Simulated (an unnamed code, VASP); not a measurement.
# Cross-check of CdO (Monteponite) between VASP and the unnamed code, part 2 of 2

Aim: how closely do two programs agree when they are given the same cell, functional and k mesh?

VASP 6.6.1 and the unnamed code.

So far. Step 3 (VASP: band structure, HSE06): The k-mesh is coarse for exact exchange; levels may shift by about 0.1 eV on a finer one. Spin-orbit coupling is off here; it would split degenerate levels.

### Step 4. Side by side

Known differences besides the PAW data sets themselves: exact exchange at q = 0 is treated differently, which shows on coarse meshes; VASP keeps PBE cores, the unnamed code makes them for the functional; the data sets hold 26 valence electrons in the unnamed code (default PAW (the set named soft_2) files) and 18 in VASP; the cutoff is 420 eV in the unnamed code and 520 eV in VASP; VASP takes a coarser grid for exact exchange (PRECFOCK = Fast). Total energies have different zeros and are not compared.

Compared:

```
                     quantity  unnamed  VASP  difference
gap over the path points (eV)   0.937  0.909      +0.028
```

Levels at points of the path, from each program's valence-band top (eV; 4 filled, then empty):

```csv
k (reciprocal lattice),unnamed code,VASP
0.000 0.000 0.000,-7.30 -1.39 -1.39 -1.39 0.94,-7.26 -1.35 -1.35 -1.35 0.91
0.500 0.000 0.500,-6.55 -4.58 -2.45 -2.45 5.66,-6.52 -4.59 -2.44 -2.44 5.63
0.500 0.200 0.700,-6.67 -3.54 -2.93 -1.97 7.59,-6.63 -3.55 -2.92 -1.97 7.58
0.400 0.350 0.750,-6.83 -3.63 -3.04 -1.41 7.34,-6.79 -3.63 -3.04 -1.40 7.32
0.150 0.150 0.300,-7.14 -3.18 -1.62 -0.43 4.19,-7.10 -3.18 -1.60 -0.41 4.18
0.200 0.200 0.200,-7.32 -3.15 -0.89 -0.89 3.33,-7.29 -3.15 -0.87 -0.87 3.32
0.500 0.500 0.500,-7.00 -4.12 0.00 0.00 5.90,-6.96 -4.12 0.00 0.00 5.91
0.550 0.400 0.550,-7.00 -4.03 -0.98 -0.30 7.01,-6.96 -4.04 -0.98 -0.30 7.03
0.600 0.250 0.650,-6.83 -3.63 -3.04 -1.41 7.34,-6.79 -3.63 -3.04 -1.40 7.32
0.500 0.250 0.750,-6.67 -3.21 -3.21 -1.93 7.90,-6.63 -3.21 -3.21 -1.93 7.88
```

Among the levels compared (up to four filled and three empty ones at each point), filled levels agree within 40 meV and empty ones within 29 meV.

### Step 5. VASP: band structure, HSE06, spin-orbit coupling

The same path points are solved in both programs, so levels can be compared one by one.

Input file INCAR:

```
SYSTEM = CdO
PREC = Accurate
ENCUT = 520
EDIFF = 1E-06
NELM = 100
ISMEAR = 0
SIGMA = 0.02
LREAL = .FALSE.
ALGO = Normal
LHFCALC = .TRUE.
AEXX = 0.25
GGA = PE
HFSCREEN = 0.2
LASPH = .TRUE.
LNONCOLLINEAR = .TRUE.
MAGMOM = 0 0 0 0 0 0
NBANDS = 30
GGA_COMPAT = .FALSE.
LSORBIT = .TRUE.
PRECFOCK = Fast
LORBIT = 11
LWAVE = .FALSE.
LCHARG = .FALSE.
KPAR = 4
```

Input file POSCAR:

```
CdO
1.0
    0.0000000000      2.3495000000      2.3495000000
    2.3495000000      0.0000000000      2.3495000000
    2.3495000000      2.3495000000      0.0000000000
Cd O
1 1
Direct
    0.0000000000      0.0000000000      0.0000000000
    0.5000000000      0.5000000000      0.5000000000
```

Input file KPOINTS:

```
Automatic mesh
0
Gamma
5 5 5
0 0 0
```

Input file KPOINTS_OPT:

```
Line mode
6
Line-mode
Reciprocal
  0.00000000   0.00000000   0.00000000 GAMMA
  0.50000000   0.00000000   0.50000000 X

  0.50000000   0.00000000   0.50000000 X
  0.50000000   0.25000000   0.75000000 W

  0.50000000   0.25000000   0.75000000 W
  0.37500000   0.37500000   0.75000000 K

  0.37500000   0.37500000   0.75000000 K
  0.00000000   0.00000000   0.00000000 GAMMA

  0.00000000   0.00000000   0.00000000 GAMMA
  0.50000000   0.50000000   0.50000000 L

  0.50000000   0.50000000   0.50000000 L
  0.62500000   0.25000000   0.62500000 U

  0.62500000   0.25000000   0.62500000 U
  0.50000000   0.25000000   0.75000000 W

  0.50000000   0.25000000   0.75000000 W
  0.50000000   0.50000000   0.50000000 L

  0.50000000   0.50000000   0.50000000 L
  0.37500000   0.37500000   0.75000000 K

  0.62500000   0.25000000   0.62500000 U
  0.50000000   0.00000000   0.50000000 X
```

PAW data sets: Cd and O (PBE family, release 64).

The run is started by

```sh
$ mpirun -np 4 vasp_ncl
```

Numbers of over 12 decimals in the logs are rounded to 6 here.

The program printed:

```text
[... set-up lines as in an earlier step ...]
 entering main loop
       N       E                     dE             d eps       ncg     rms          rms(c)
DAV:   1    -0.100348576344E+02   -0.10035E+02   -0.39217E-01   600   0.669E+00    0.148E+00
DAV:   2    -0.100393592119E+02   -0.45016E-02   -0.38568E-02   630   0.218E+00    0.846E-01
DAV:   3    -0.100372598569E+02    0.20994E-02   -0.41098E-03   666   0.741E-01    0.528E-01
DAV:   4    -0.100368771742E+02    0.38268E-03   -0.43768E-04   678   0.325E-01    0.316E-01
[...]
DAV:   8    -0.100366479633E+02    0.48959E-05   -0.27303E-06   642   0.197E-02    0.404E-02
DAV:   9    -0.100366463063E+02    0.16571E-05   -0.81441E-07   552   0.107E-02    0.245E-02
DAV:  10    -0.100366457494E+02    0.55684E-06   -0.26670E-07   336   0.597E-03
   1 F= -.10036646E+02 E0= -.10036646E+02  d E =-.212927E-13  mag=    -0.0000    -0.0000    -0.0000
 Start KPOINTS_OPT (optional k-point list driver)
k-point batch [1-10\60]
       N       E                     dE             ncg
DAV:   1     0.767901168513E+03   -0.43691E+04      608
DAV:   2    -0.968069525516E+03   -0.17360E+04      678
DAV:   3    -0.106464099279E+04   -0.96571E+02      684
DAV:   4    -0.106579737288E+04   -0.11564E+01      710
DAV:   5    -0.106580217250E+04   -0.47996E-02      712
DAV:   6    -0.106580219105E+04   -0.18546E-04      704
DAV:   7    -0.106580219112E+04   -0.74876E-07      482
[...]
k-point batch [51-60\60]
       N       E                     dE             ncg
DAV:   1     0.760723084547E+03   -0.68696E+04      624
DAV:   2    -0.978473539950E+03   -0.17392E+04      672
DAV:   3    -0.107234082996E+04   -0.93867E+02      690
DAV:   4    -0.107343384048E+04   -0.10930E+01      684
DAV:   5    -0.107343862562E+04   -0.47851E-02      702
DAV:   6    -0.107343864289E+04   -0.17264E-04      690
DAV:   7    -0.107343864295E+04   -0.66537E-07      444
```

From OUTCAR (step 5):

```text
 POSITION                                       TOTAL-FORCE (eV/Angst)
 -----------------------------------------------------------------------------------
      0.00000      0.00000      0.00000         0.000000      0.000000      0.000000
      2.34950      2.34950      2.34950         0.000000     -0.000000     -0.000000
 -----------------------------------------------------------------------------------
    total drift:                                0.000018     -0.000014     -0.000041

  FREE ENERGIE OF THE ION-ELECTRON SYSTEM (eV)
  ---------------------------------------------------
  free  energy   TOTEN  =       -10.0366457494 eV

  energy  without entropy=      -10.0366457494  energy(sigma->0) =      -10.03664575

 magnetization (x)
# of ion       s       p       d       tot
------------------------------------------
    1        0.000  -0.000   0.000   0.000
    2       -0.000  -0.000   0.000  -0.000
--------------------------------------------------
tot          0.000  -0.000   0.000  -0.000

 magnetization (y)
# of ion       s       p       d       tot
------------------------------------------
    1        0.000   0.000   0.000   0.000
    2       -0.000  -0.000   0.000  -0.000
--------------------------------------------------
tot         -0.000  -0.000   0.000  -0.000

 magnetization (z)
# of ion       s       p       d       tot
------------------------------------------
    1        0.000   0.000   0.000   0.000
    2       -0.000  -0.000   0.000  -0.000
--------------------------------------------------
tot         -0.000  -0.000   0.000  -0.000

[... 1 part as in an earlier step ...]

[... 2 further parts left out ...]
[key lines of the parts left out:]
E-fermi :   0.9777
```

### Step 6. The unnamed code: band structure, HSE06, spin-orbit coupling

The same cell, functional, mesh and smearing now go to the unnamed code, which takes its cutoff from its data sets.

Input file input.yaml:

```yaml
crystal:
  lattice:
    - [0.0, 2.3495, 2.3495]
    - [2.3495, 0.0, 2.3495]
    - [2.3495, 2.3495, 0.0]
  atoms:
    - { symbol: Cd, position: [0.0, 0.0, 0.0] }
    - { symbol: O, position: [0.5, 0.5, 0.5] }
hamiltonian:
  xc: { exchange: pbe, correlation: pbe, exx: { coeff: 0.25, omega: 0.2 } }
  pseudopotentials: { kind: paw_fr }
magnetization:
  noncollinear: true
  spin_orbit: true
kpoints:
  mp_grid: { grid: [5, 5, 5] }
  band_path:
    path:
      - [0.0, 0.0, 0.0]
      - [0.5, 0.0, 0.5]
      - [0.5, 0.2, 0.7]
      - [0.4, 0.35, 0.75]
      - [0.15, 0.15, 0.3]
      - [0.2, 0.2, 0.2]
      - [0.5, 0.5, 0.5]
      - [0.55, 0.4, 0.55]
      - [0.6, 0.25, 0.65]
      - [0.5, 0.25, 0.75]
      - [0.5, 0.5, 0.5]
      - [0.375, 0.375, 0.75]
      - [0.5, 0.0, 0.5]
    npoints: 1
scf:
  occupations: { method: gaussian, width: 0.02 }
  n_extra_bands: 14
output:
  forces: true
  stress: true
  eigenvalues: true
```

The run is started by

```sh
$ dft run input.yaml --threads 4 --pin off --max-ram 9216MiB --backend cpu --events-out ev --progress --plain --runs-dir out
```

The program printed:

```text
[...]
non-collinear run that drives no moment, with spin-orbit: no starting moment large enough to seed its density (crystal.atoms[].spin), no starting occupations that ask for one, no magnetisation constraint and no magnetic field, so the semilocal B_xc is pinned to zero
Crystal: 2 atoms, lattice volume = 25.939 Å³
[...]
k-point 0: bands = [... 22 lower, 10.2950, 10.2950, 10.2950, 10.2950, 12.5924, 12.5924, 27.7504, 27.7504, ... 10 higher]
  k-point 1: bands = [... 22 lower, 10.7555, 10.7555, 10.7792, 10.7792, 14.9875, 14.9875, 24.6454, 24.6454, ... 10 higher]
  k-point 2: bands = [... 22 lower, 11.5237, 11.5237, 11.5397, 11.5397, 17.2525, 17.2525, 21.4343, 21.4343, ... 10 higher]
  k-point 9: bands = [... 22 lower, 8.9313, 8.9313, 10.2907, 10.2907, 19.3392, 19.3392, 21.5681, 21.5681, ... 10 higher]
[key lines of the parts left out:]
Magnetization: |M| = 0.0000 μB,  M = (+0.0000, +0.0000, +0.0000) μB
Free energy (F): -8823.988818 eV
Fermi energy:    12.066335 eV
P = ⅓ Tr σ = 0.5562 GPa (5.562 kbar)
```

Run time: 44 s. Hardware: 4 threads of Intel Xeon Platinum 8488C (Sapphire Rapids), shared host; peak memory 0.92 GiB.

### Step 7. Side by side

What differs besides the data sets and the points named for the pairs above, as far as they apply: spin-orbit coupling enters by fully relativistic files in the unnamed code and inside the spheres in VASP; the data sets hold 26 valence electrons in the unnamed code (fully relativistic PAW (standard-fr) files) and 18 in VASP. Total energies have different zeros and are not compared.

Both answers:

| quantity | unnamed code | VASP | difference |
| --- | --- | --- | --- |
| gap over the path points (eV) | 0.921 | 0.896 | +0.026 |

Levels at points of the path, from each program's valence-band top (eV; 8 filled, then empty):

```csv
k (reciprocal lattice),unnamed code,VASP
0.000 0.000 0.000,-7.11 -7.11 -1.46 -1.46 -1.38 -1.38 -1.38 -1.38 0.92 0.92,-7.07 -7.07 -1.42 -1.42 -1.34 -1.34 -1.34 -1.34 0.90 0.90
0.500 0.000 0.500,-6.37 -6.37 -4.60 -4.60 -2.51 -2.51 -2.42 -2.42 5.65 5.65,-6.33 -6.33 -4.61 -4.61 -2.50 -2.50 -2.41 -2.41 5.62 5.62
0.500 0.200 0.700,-6.46 -6.46 -3.56 -3.56 -2.94 -2.94 -1.98 -1.98 7.58 7.58,-6.42 -6.42 -3.56 -3.56 -2.94 -2.94 -1.98 -1.98 7.56 7.56
0.400 0.350 0.750,-6.64 -6.64 -3.64 -3.64 -3.05 -3.05 -1.42 -1.42 7.32 7.32,-6.60 -6.60 -3.65 -3.65 -3.04 -3.04 -1.41 -1.41 7.30 7.30
0.150 0.150 0.300,-7.01 -7.01 -3.19 -3.19 -1.64 -1.64 -0.44 -0.44 4.18 4.18,-6.97 -6.97 -3.19 -3.19 -1.61 -1.61 -0.42 -0.42 4.17 4.17
0.200 0.200 0.200,-7.13 -7.13 -3.17 -3.17 -0.92 -0.92 -0.89 -0.89 3.32 3.32,-7.09 -7.09 -3.16 -3.16 -0.89 -0.89 -0.87 -0.87 3.30 3.30
0.500 0.500 0.500,-6.91 -6.91 -4.12 -4.12 -0.02 -0.02 0.00 0.00 5.87 5.87,-6.88 -6.88 -4.12 -4.12 -0.02 -0.02 0.00 0.00 5.89 5.89
0.550 0.400 0.550,-6.90 -6.90 -4.04 -4.04 -1.00 -1.00 -0.31 -0.31 6.99 6.99,-6.86 -6.86 -4.04 -4.04 -1.00 -1.00 -0.31 -0.31 7.01 7.01
0.600 0.250 0.650,-6.64 -6.64 -3.64 -3.64 -3.05 -3.05 -1.42 -1.42 7.32 7.32,-6.60 -6.60 -3.65 -3.65 -3.04 -3.04 -1.41 -1.41 7.30 7.30
0.500 0.250 0.750,-6.46 -6.46 -3.24 -3.24 -3.21 -3.21 -1.94 -1.94 7.88 7.88,-6.42 -6.42 -3.23 -3.23 -3.21 -3.21 -1.94 -1.94 7.87 7.87
```

Among the levels compared (up to four filled and three empty ones at each point), filled levels agree within 39 meV and empty ones within 27 meV.

### Step 8. What came out

```yaml
difference_in_gap_over_the_path_points_band_structure_hse06: 0.028 eV
difference_in_gap_over_the_path_points_band_structure_hse06_spin_orbit_coupling: 0.026 eV
```

**Reading.** The difference in gap over the path points is 0.028 eV (band structure, HSE06), within the 0.08 eV picked in this series as the mark of a large difference. Differences of this kind measure data sets and numerical settings, not the functional's error against experiment.

[Lines on the potential files, build, host, timing and source positions are cut from VASP's logs without a mark.]

[Logs are printed without paths, hosts, clocks, repeated set-up lines and the standing remarks that a program may print on its own settings, such as how far it seeks lower states.]

[Hosts, paths, dates, database ids (printed as entryN), source tags and the programs' standing remarks are cut or masked in the printed files.]
